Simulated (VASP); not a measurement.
KLuO3:

```
Lu K O
1.0
     4.37563    0.00000    0.00000
     0.00000    4.37563    0.00000
     0.00000    0.00000    4.37563
Lu K O
1 1 3
Direct
  0.50000 0.50000 0.50000
  0.00000 0.00000 0.00000
  0.00000 0.50000 0.50000
  0.50000 0.00000 0.50000
  0.50000 0.50000 0.00000
```

The cell comes from a database or a generator and needn't be the stable form of this composition.

| Property | Result |
| --- | --- |
| Program | VASP 6.6.1 |
| Task | relaxation of cell and atoms |
| Functional | MS2 |
| Potentials or basis | VASP PAW PBE potentials, release 64 (Lu, K_sv, O) |
| Cutoff | 600 eV |
| k mesh | 6 × 6 × 6 |
| Occupations | gaussian, width 0.05 eV |
| Spin | no spin polarisation |

At the start: pressure -4.6 GPa; volume 16.76 Å³/atom.

Problem. Where does the relaxation end?

Solution. Over 4 steps the energy falls by 17.6 meV/atom and the volume is 15.65 Å³/atom (-6.6 %); space group Pm-3m (No. 221, to 0.05 Å).

The path:
```
step  energy change (eV)  largest force (eV/Å)  pressure (GPa)  volume (Å³)
   1              0.0000                0.0000           -4.61        83.78
   2             -0.0883                0.0000            0.20        78.07
   3             -0.0881                0.0000           -0.17        78.24
   4             -0.0881                0.0000           -0.04        78.23
```

Final structure:
```
CELL_PARAMETERS angstrom
4.27693 0.00000 0.00000
0.00000 4.27693 0.00000
0.00000 0.00000 4.27693
ATOMIC_POSITIONS crystal
Lu 0.50000 0.50000 0.50000
K 0.00000 0.00000 0.00000
O 0.00000 0.50000 0.50000
O 0.50000 0.00000 0.50000
O 0.50000 0.50000 0.00000
```

Caveat: the PAW data sets were made with another functional, which shifts forces and pressure a little.

Timing: the MS2 cell relaxation behind this (5 atoms in its input) took 6 min of wall time on one MPI rank of Intel Xeon 6975P-C (Granite Rapids). Command: `mpirun -np 1 vasp_std > vasp.out`. The host was shared with other jobs.
